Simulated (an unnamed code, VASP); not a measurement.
**HfRu3: VASP and the unnamed code over several settings**

```xyz
4
Lattice="3.9558 0.0000 0.0000 0.0000 3.9558 0.0000 0.0000 0.0000 3.9558" Properties=species:S:1:pos:R:3 pbc="T T T"
Hf    0.0000    0.0000    0.0000
Ru    0.0000    1.9779    1.9779
Ru    1.9779    0.0000    1.9779
Ru    1.9779    1.9779    0.0000
```

The cell comes from a database or a generator and needn't be the stable form of this composition.

Single points on this cell with VASP 6.6.1 and the unnamed code. Each row is one pair of runs. Alike in all rows: the unnamed code's potentials, cutoff: unnamed-code PAW, 420 eV.

| level | spin | k mesh | smearing | VASP's potentials, cutoff | gap on the k mesh at the Fermi level (eV), VASP | gap on the k mesh at the Fermi level (eV), the unnamed code | pressure (GPa), VASP | pressure (GPa), the unnamed code |
| --- | --- | --- | --- | --- | --- | --- | --- | --- |
| LDA | off | 7 × 7 × 7 | gaussian, width 0.05 eV | VASP PAW LDA potentials, release 54 (Hf_pv, Ru_pv), 520 eV | none | none | -15.1 | -15.1 |
| PBE+D3(BJ) | SOC, no magnetisation | 5 × 5 × 5 | methfessel-paxton of order 1, width 0.2 eV | VASP PAW PBE potentials, release 64 (Hf_pv, Ru_pv), 520 eV | none | none | -7.8 | -7.0 |
| PBE | off | 7 × 7 × 7 | gaussian, width 0.02 eV | VASP PAW PBE potentials, release 64 (Hf_pv, Ru_pv), 520 eV | none | none | -2.0 | -1.1 |
| PBE | off | 7 × 7 × 7 | fermi-dirac, width 0.05 eV | VASP PAW PBE potentials, release 64 (Hf_pv, Ru_pv), 520 eV | ? | none | ? | -1.1 |

Problem. Fill in what VASP gave in row 4.

Solution. gap on the k mesh at the Fermi level (eV): none; pressure (GPa): -1.9.

A gap of «none» marks a metal or a gap that the smearing closes.

Caveats: so large a pressure means that the cell lies far from this level's equilibrium, or that cutoff or potentials fall short (some rows); the PAW data sets come from PBE, with cores solved anew for the run's functional, which leaves a small shift of forces and pressure (unnamed code); pairwise dispersion overbinds metals, which lowers pressure and volume (unnamed code).

Wall times: LDA single point in the unnamed code, 2.3 s on 2 threads; PBE single point in the unnamed code (2 runs), 2.2 to 4.8 s each on 2 threads; PBE+D3(BJ) single point with spin-orbit coupling in the unnamed code, 10 s on 2 threads. They ran on various Arm Neoverse and Intel Xeon processors. The hosts were shared, and the unnamed code was a development build.
